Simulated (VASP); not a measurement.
# EuS: electronic free energy of the static lattice less the lowest against volume, fitted and tested on a withheld row

The database entry behind the starting cell differs from later determinations by our own check (0.1 to 0.3 % short, probably kX units), so it need not match the best structure at ambient conditions.

System: EuS, 1 Eu and 1 S in the cell, space group Fm-3m. From the study “EuS: structure and properties in VASP”.

Method: PBEsol, DFT+U (Eu f 7 eV), spin-polarised from a ferromagnetic start; plane waves and PAW (Eu, S) (VASP 6.6.1). Settings shared by all rows: PAW datasets (Eu, S), PAW release PBE 64, 7×7×7 k-mesh, ENCUT 450 eV, ISMEAR 0, SIGMA 0.05 eV, starting moments 6.739 -0.065 μB. The run is spin-polarised, with a total moment of 7.00 μB a cell. Of 3 collinear starts at PBEsol + U, the lowest ends ferromagnetic, by a margin too small to settle the order. Spin-orbit coupling is left out, and with elements this heavy it would split and shift bands near the edges, and it can change the kind of a small gap. Only a few collinear orders were tried, on the cell as listed. No search among competing phases was made, and a listed structure need not be the one stable at ambient conditions. All values are for a static lattice at zero temperature.

Each row is one run; the cell is scaled evenly and the fractional positions agree within 0.0002.

The table, with one value held back:

```
volume (Å³/atom)  electronic free energy of the static lattice less the lowest (meV/atom)
          24.108                                                                    17.60
           24.62                                                                     7.73
          25.133                                                                     2.02
          25.646                                                                     0.00
          26.159                                                                     1.60
          26.672                                                                     6.20
          27.185                                                                        ?
```

**Question.** Choose a law, fit it, and give the withheld electronic free energy of the static lattice less the lowest (volume = 27.185 Å³/atom).

**Law.** Energy against volume follows the Birch–Murnaghan form, which is a polynomial in the Eulerian strain: third order, a cubic in t = (V/25.646)^(−2/3) − 1. In symbols, E = c0 + c1 t + c2 t² + c3 t³, with electronic free energy of the static lattice less the lowest in meV/atom.

**Fit.** Least squares on 6 rows gives c0 = 0.051663, c1 = 12.3591, c2 = 9681.77 and c3 = -1639.47.

```csv
volume (Å³/atom),t,computed,fit,computed − fit
24.108,0.042091,17.60,17.602,-0.002
24.62,0.027593,7.73,7.730,0.000
25.133,0.013562,2.02,1.996,0.024
25.646,0,0.00,0.052,-0.052
26.159,-0.013117,1.60,1.559,0.041
26.672,-0.025812,6.20,6.211,-0.011
```

The slope vanishes at t = -6.38e-4, so the minimum lies at V = 25.646 × (1 + t)^(−3/2) = 25.67 Å³/atom. There B = V d²E/dV² = (4/9)(1 + t)² (d²E/dt²) / V = 53.7 GPa.

**Prediction.** At volume = 27.185 Å³/atom, t = -0.038107, so the law predicts 13.731 meV/atom. The computed value is 13.53 meV/atom, 0.201 below the prediction. The row lies beyond the fitted rows, so this is an extrapolation. The miss is 6.9 times the rms residual of the fit, 0.029.

Wall times in the study that this comes from, which may hold more runs than are used here (VASP, SCF, PBEsol+U, spin-polarised, EuS, 2 atoms, k-mesh 7×7×7, cutoff 450 eV): 7 runs, 11 to 16 s each, on 4 MPI ranks of Intel Xeon 6975P-C (Granite Rapids), shared host.

[Lines on the potential files, build, host, timing and source positions are cut from VASP's logs without a mark.]

[Logs are printed without paths, hosts, clocks, repeated set-up lines and the standing remarks that a program may print on its own settings, such as how far it seeks lower states.]

[Hosts, paths, dates, database ids (printed as entryN), source tags and the programs' standing remarks are cut or masked in the printed files.]

[A measured line is paired with the nearest computed mode of its activity, which favours agreement.]

[In band tables of VASP the shares of atoms and orbitals are scaled to a sum of 1 inside the atoms' spheres.]
